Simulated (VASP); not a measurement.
# CdAg (P4/mmm) in VASP: a series of runs

One crystal, CdAg, is run at these levels: PBEsol; tasks: single point.

Everything below comes from runs of VASP 6.6.1. Logs are shortened: lines on timing, memory, paths and dates and some standing lists are left out, and cuts for length are marked.

## (1) The cell of the first run

It takes space group P4/mmm (No. 123, tetragonal). The conventional cell has a = 3.247 Å, b = 3.247 Å, c = 3.497 Å, α = 90.00°, β = 90.00°, γ = 90.00°. Around Cd (site symmetry 4/mmm) lie 8 Ag at 2.89 Å and 4 Cd at 3.25 Å. Ag (site symmetry 4/mmm) has 8 Cd at 2.89 Å and 4 Ag at 3.25 Å as nearest neighbours.

## (2) Single point, PBEsol (strain -0.025 along x and y, +0.050 along z, atoms carried along)

Input file INCAR:

```
PREC = Accurate
ENCUT = 520
EDIFF = 1E-7
ISMEAR = 0
SIGMA = 0.15
LREAL = F
LASPH = T
NELM = 80
ALGO = Fast
ISIF = 2
LWAVE = F
LCHARG = F
GGA = PS
NBANDS = 18
```

Input file KPOINTS:

```
Automatic mesh
0
Gamma
  14 14 14
```

Input file POSCAR:

```
CdAg
1.0
    3.2467500000      0.0000000000      0.0000000000
    0.0000000000      3.2467500000      0.0000000000
    0.0000000000      0.0000000000      3.4965000000
Cd Ag
1 1
Direct
    0.5000000000      0.5000000000      0.5000000000
    0.0000000000      0.0000000000      0.0000000000
```

Potentials or basis: VASP PAW PBE potentials, release 64 (Cd, Ag).

On the command line:

```console
$ cat potpaw_PBE.64/Cd/POTCAR potpaw_PBE.64/Ag/POTCAR > POTCAR
$ mpirun -np 1 vasp_std > vasp.out
```

OUTCAR:

```text
PREC = Accurate
   ENCUT = 520
   EDIFF = 1E-7
   ISMEAR = 0
   LREAL = F
   LASPH = T
   NELM = 80
   ISIF = 2
   GGA = PS

 ion  position               nearest neighbor table
   1  0.500  0.500  0.500-   2 2.89   2 2.89   2 2.89   2 2.89   2 2.89   2 2.89   2 2.89   2 2.89

   2  0.000  0.000  0.000-   1 2.89   1 2.89   1 2.89   1 2.89   1 2.89   1 2.89   1 2.89   1 2.89

  LATTYP: Found a simple tetragonal cell.
 ALAT       =     3.2467500000
 C/A-ratio  =     1.0769230769

  Lattice vectors:

 A1 = (   3.2467500000,   0.0000000000,   0.0000000000)
 A2 = (   0.0000000000,   3.2467500000,   0.0000000000)
 A3 = (   0.0000000000,   0.0000000000,   3.4965000000)

Analysis of symmetry for initial positions (statically):
=====================================================================
 Subroutine PRICEL returns:
 Original cell was already a primitive cell.

 Routine SETGRP: Setting up the symmetry group for a
 simple tetragonal supercell.

 Subroutine GETGRP returns: Found 16 space group operations
 (whereof 16 operations were pure point group operations)
 out of a pool of 16 trial point group operations.

The static configuration has the point symmetry D_4h.

Analysis of symmetry for dynamics (positions and initial velocities):
=====================================================================
 Subroutine PRICEL returns:
 Original cell was already a primitive cell.

 Routine SETGRP: Setting up the symmetry group for a
 simple tetragonal supercell.

 Subroutine GETGRP returns: Found 16 space group operations
 (whereof 16 operations were pure point group operations)
 out of a pool of 16 trial point group operations.

The dynamic configuration has the point symmetry D_4h.

 Subroutine INISYM returns: Found 16 space group operations
 (whereof 16 operations are pure point group operations),
 and found     1 'primitive' translations

----------------------------------------------------------------------------------------

                                     Primitive cell

  volume of cell :      36.8580

  direct lattice vectors                    reciprocal lattice vectors
     3.246750000  0.000000000  0.000000000     0.308000308  0.000000000  0.000000000
     0.000000000  3.246750000  0.000000000     0.000000000  0.308000308  0.000000000
     0.000000000  0.000000000  3.496500000     0.000000000  0.000000000  0.286000286

  length of vectors
     3.246750000  3.246750000  3.496500000     0.308000308  0.308000308  0.286000286

  position of ions in fractional coordinates (direct lattice)
     0.500000000  0.500000000  0.500000000
     0.000000000  0.000000000  0.000000000

  ion indices of the primitive-cell ions
   primitive index   ion index
                 1           1
                 2           2

----------------------------------------------------------------------------------------

 KPOINTS: Automatic mesh

Automatic generation of k-mesh.
 Grid dimensions read from file:
 generate k-points for:   14   14   14

 Generating k-lattice:

  Cartesian coordinates                     Fractional coordinates (reciprocal lattice)
     0.022000022  0.000000000  0.000000000     0.071428571  0.000000000  0.000000000
     0.000000000  0.022000022  0.000000000     0.000000000  0.071428571  0.000000000
     0.000000000  0.000000000  0.020428592     0.000000000  0.000000000  0.071428571

  Length of vectors
     0.022000022  0.022000022  0.020428592

  Shift w.r.t. Gamma in fractional coordinates (k-lattice)
     0.000000000  0.000000000  0.000000000

 Subroutine IBZKPT returns following result:
 ===========================================

 Found    288 irreducible k-points:

 Following reciprocal coordinates:
            Coordinates               Weight
  0.000000  0.000000  0.000000      1.000000
  0.071429  0.000000  0.000000      4.000000
  0.142857  0.000000  0.000000      4.000000
  0.214286  0.000000  0.000000      4.000000
  0.285714  0.000000  0.000000      4.000000
  0.357143  0.000000  0.000000      4.000000
[... 16 lines left out ...]
  0.285714  0.214286  0.000000      8.000000
  0.357143  0.214286  0.000000      8.000000
 [... further k-points ...]
   k-points           NKPTS =    288   k-points in BZ     NKDIM =    288   number of bands    NBANDS=     18
   number of dos      NEDOS =    301   number of ions     NIONS =      2
   total plane-waves  NPLWV =  16128
   dimension x,y,z NGX =    24 NGY =   24 NGZ =   28
   dimension x,y,z NGXF=    48 NGYF=   48 NGZF=   56
   ions per type =               1   1
   NGX,Y,Z   is equivalent  to a cutoff of  12.29, 12.29, 13.31 a.u.
   NGXF,Y,Z  is equivalent  to a cutoff of  24.58, 24.58, 26.63 a.u.
 SYSTEM =  unknown system
   PREC   = accura    normal or accurate (medium, high low for compatibility)
   ISTART =      0    job   : 0-new  1-cont  2-samecut
   ICHARG =      2    charge: 1-file 2-atom 10-const
   ISPIN  =      1    spin polarized calculation?
   LNONCOLLINEAR =      F non collinear calculations
   LSORBIT =      F    spin-orbit coupling
   LASPH  =      T    aspherical Exc in radial PAW
   ENCUT  =  520.0 eV  38.22 Ry    6.18 a.u.   6.04  6.04  6.50*2*pi/ulx,y,z
   NELM   =     80;   NELMIN=  2; NELMDL= -5     # of ELM steps
   EDIFF  = 0.1E-06   stopping-criterion for ELM
   LREAL  =      F    real-space projection
   EDIFFG = 0.1E-05   stopping-criterion for IOM
   NSW    =      0    number of steps for IOM
   IBRION =     -1    ionic relax: 0-MD 1-quasi-New 2-CG
   NFREE  =      0    steps in history (QN), initial steepest desc. (CG)
   ISIF   =      2    stress and relaxation
   ISYM   =      2    0-nonsym 1-usesym 2-fastsym
   POTIM  = 0.5000    time-step for ionic-motion
   TEBEG  =    0.0;   TEEND  =   0.0 temperature during run
   PSTRESS=    0.0 pullay stress
   NELECT =      23.0000    total number of electrons
   NUPDOWN=      -1.0000    fix difference up-down
   EMIN   =  10.00;   EMAX   =-10.00  energy-range for DOS
   EFERMI =   0.00;   METHOD = LEGACY
   ISMEAR =     0;   SIGMA  =   0.15  broadening in eV -4-tet -1-fermi 0-gaus
   EFERMI_NEDOS =   21; number of points for ismear=-14 and -15
   IALGO  =     68    algorithm
   IMIX   =      4    mixing-type and parameters
     AMIX     =   0.40;   BMIX     =  1.00
     AMIX_MAG =   1.60;   BMIX_MAG =  1.00
  volume/ion in A,a.u.               =      18.43       124.36
  Fermi-wavevector in a.u.,A,eV,Ry     =   1.398966  2.643662 26.628026  1.957105
  Thomas-Fermi vector in A             =   2.522072
   LORBIT       =      0    0 simple, 1 ext, 2 COOP (PROOUT), +10 PAW based schemes
   GGA     = PS    functional components
   LHFCALC =     F    Hartree Fock is set to
   AEXX    =    0.0000 exact exchange contribution
   IVDW    =     0    specifies the selected vdW correction
   LEPSILON=     F    determine dielectric tensor
   LRPA    =     F    only Hartree local field effects (RPA)
 non-spin polarized calculation
 RMM-DIIS sequential band-by-band and
 Gauss-broadening in eV      SIGMA  =   0.15
  energy-cutoff  :      520.00
  volume of cell :       36.86
 maximum number of plane-waves:      1024
   NGX = 13   NGY = 13   NGZ = 13

 number of electron      22.9999994 magnetization

 Free energy of the ion-electron system (eV)
  ---------------------------------------------------
  ext. energy  EPLUGINS =         0.00000000
  ---------------------------------------------------
  free energy    TOTEN  =        -4.65713732 eV

  energy without entropy =       -4.65352767  energy(sigma->0) =       -4.65533250

 E-fermi :   5.6812     XC(G=0): -12.0347

 val. band max:        5.6028234816   @ k =   0.5000   0.2143   0.5000
 cond. band min:       5.6993566482   @ k =   0.3571   0.0714   0.2857
 fundamental gap:      0.0965331666
 Fermi energy:         5.6812263700

 k-point     1 :       0.0000    0.0000    0.0000
  band No.  band energies     occupation
      1      -3.7500      2.00000
      2      -3.6889      2.00000
      3      -3.1666      2.00000
      4      -3.0219      2.00000
      5      -3.0219      2.00000
      6      -2.9060      2.00000
[... 10 lines left out ...]
     17      17.1306      0.00000
     18      21.8692      0.00000

 k-point     2 :       0.0714    0.0000    0.0000
  band No.  band energies     occupation
      1      -3.7271      2.00000
      2      -3.6677      2.00000
      3      -3.0849      2.00000
      4      -3.0315      2.00000
      5      -3.0149      2.00000
      6      -2.9157      2.00000
[... 10 lines left out ...]
     17      17.7225      0.00000
     18      21.8581      0.00000

 k-point     3 :       0.1429    0.0000    0.0000
  band No.  band energies     occupation
      1      -3.6791      2.00000
      2      -3.5966      2.00000
      3      -3.0583      2.00000
      4      -2.9951      2.00000
      5      -2.9427      2.00000
      6      -2.8363      2.00000
[... 10 lines left out ...]
     17      19.4208      0.00000
     18      21.5104      0.00000

 k-point     4 :       0.2143    0.0000    0.0000
  band No.  band energies     occupation
      1      -3.6240      2.00000
      2      -3.4859      2.00000
      3      -3.0967      2.00000
      4      -2.9814      2.00000
      5      -2.9661      2.00000
      6      -2.4209      2.00000
[... 375 lines left out ...]
      4      -3.1746      2.00000
      5      -3.0198      2.00000
      6      -1.6304      2.00000
[... 10 lines left out ...]
     17      19.8773      0.00000
     18      20.9137      0.00000

 k-point    23 :       0.2857    0.2143    0.0000
  band No.  band energies     occupation
      1      -3.4187      2.00000
      2      -3.2916      2.00000
      3      -3.2188      2.00000
      4      -3.1993      2.00000
      5      -3.0517      2.00000
      6      -1.1103      2.00000
[... 10 lines left out ...]
     17      19.0409      0.00000
     18      19.6865      0.00000

 k-point    24 :       0.3571    0.2143    0.0000
  band No.  band energies     occupation
      1      -3.3927      2.00000
      2      -3.3536      2.00000
      3      -3.2583      2.00000
      4      -3.0845      2.00000
      5      -3.0813      2.00000
      6      -0.5513      2.00000
[... 10 lines left out ...]
     17      18.1355      0.00000
     18      18.3231      0.00000

 [... further k-points ...]

------------------------ aborting loop because EDIFF is reached ----------------------------------------

  FORCE on cell =-STRESS in cart. coord.  units (eV):
  Direction    XX          YY          ZZ          XY          YZ          ZX
  --------------------------------------------------------------------------------------
  -------------------------------------------------------------------------------------
  Total       -0.2885094     -0.2885094     -0.2801093      0.0000000      0.0000000      0.0000000
  in kB      -12.5412053    -12.5412053    -12.1760646      0.0000000      0.0000000      0.0000000
  external PRESSURE =     -12.4194917 kB  Pullay stress =       0.0000000 kB

 VOLUME and BASIS-vectors are now :
 -----------------------------------------------------------------------------
  energy-cutoff  :      520.00
  volume of cell :       36.86
      direct lattice vectors                 reciprocal lattice vectors
     3.246750000  0.000000000  0.000000000     0.308000308  0.000000000  0.000000000
     0.000000000  3.246750000  0.000000000     0.000000000  0.308000308  0.000000000
     0.000000000  0.000000000  3.496500000     0.000000000  0.000000000  0.286000286

 POSITION                                       TOTAL-FORCE (eV/Angst)
 -----------------------------------------------------------------------------------
      1.62338      1.62338      1.74825         0.000000      0.000000      0.000000
      0.00000      0.00000      0.00000         0.000000      0.000000      0.000000
 -----------------------------------------------------------------------------------
    total drift:                                0.000000      0.000000     -0.000000

  FREE ENERGIE OF THE ION-ELECTRON SYSTEM (eV)
  ---------------------------------------------------
  free  energy   TOTEN  =        -4.6571373182 eV

  energy  without entropy=       -4.6535276720  energy(sigma->0) =       -4.65533250
```

It took 46 s on 1 thread of Intel Xeon 6975P-C (Granite Rapids), shared host; peak memory 0.3 GiB.

What came out:

```
Free energy            : -4.6571 eV
Pressure               : -1.2 GPa
Band gap on the k mesh : none (metal or under the smearing width)
```

Caveat: the PAW data sets were made with another functional, which shifts forces and pressure a little.

[end of part 1 of 2]
